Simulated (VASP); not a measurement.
H5CS2: single point with r2SCAN+D3(BJ)

Slab: H5CS2, a slab with vacuum.

```
CELL_PARAMETERS angstrom
5.71200 0.00000 0.00000
0.00000 5.71200 0.00000
0.00000 0.00000 19.28400
ATOMIC_POSITIONS crystal
H 0.75056 0.75004 0.07365
H 0.25053 0.74967 0.07405
H 0.25105 0.25196 0.07448
H 0.74951 0.25046 0.07383
H 0.74534 0.24818 0.20470
H 0.24932 0.25137 0.20222
H 0.24834 0.74695 0.20201
H 0.75443 0.74259 0.20389
H 0.87416 0.66572 0.40208
H 0.50581 0.18216 0.40222
S 0.00000 0.00000 0.05186
S 0.50000 0.50000 0.05186
S 0.00016 0.50012 0.20353
S 0.49991 0.00018 0.20354
C 0.75567 0.51187 0.41409
C 0.62397 0.33652 0.41397
```

* Program: VASP 6.6.1
* Task: single point
* Functional: r2SCAN
* Dispersion: D3(BJ)
* Potentials or basis: VASP PAW PBE potentials, release 64 (H, S, C)
* Cutoff: 520 eV
* k mesh: 2 × 2 × 1
* Occupations: fermi-dirac, width 0.05 eV
* Spin: no spin polarisation
* Dipole correction: no
* Further INCAR settings: LREAL = Auto; ALGO = Normal; EDIFF = 1e-07; NBANDS = 35

- Largest force: 2.627 eV/Å
- Band gap on the k mesh: none (metal or under the smearing width)
- Dispersion energy per atom: -0.029 eV

Forces on the atoms (eV/Å):
```
H    0.082  0.089 -0.184
H    0.028 -0.007 -0.185
H    0.124  0.109 -0.201
H    0.006  0.006 -0.190
H   -0.506 -0.545  0.016
H    0.360 -0.379  0.060
H   -0.505 -0.470  0.074
H    0.547 -0.494  0.012
H   -1.267 -1.657  0.810
H    1.263  1.659  0.790
S   -0.129 -0.080  0.558
S   -0.108 -0.077  0.562
S    0.033  0.933 -0.225
S    0.064  0.925 -0.209
C   -1.454 -2.009 -0.865
C    1.462  1.998 -0.824
```

Levels at points of the mesh, in eV from the Fermi level:
```csv
k point,band 18,band 19,band 20,band 21,band 22,band 23,band 24,band 25
"(0.00, 0.00, 0.00)",-0.36,-0.35,-0.16,-0.16,-0.13,0.27,0.96,1.63
"(0.50, 0.00, 0.00)",-0.51,-0.46,-0.08,-0.05,3.42,3.47,3.89,3.95
"(0.00, 0.50, 0.00)",-0.51,-0.45,-0.07,-0.06,3.40,3.49,3.87,3.98
"(0.50, 0.50, 0.00)",-0.30,-0.30,-0.28,-0.24,0.32,0.39,1.06,1.08
```

Wall time 17 min on 1 thread of Intel(R) Xeon(R) Platinum 8488C (Sapphire Rapids) (shared host), peak memory 0.63 GiB.

Caveat: the k mesh is coarse (spacing up to 0.55 Å⁻¹), so the values aren't converged; the standard files for N, O and F lose accuracy on very short bonds; the PAW data sets were made with another functional, which shifts forces and pressure a little.
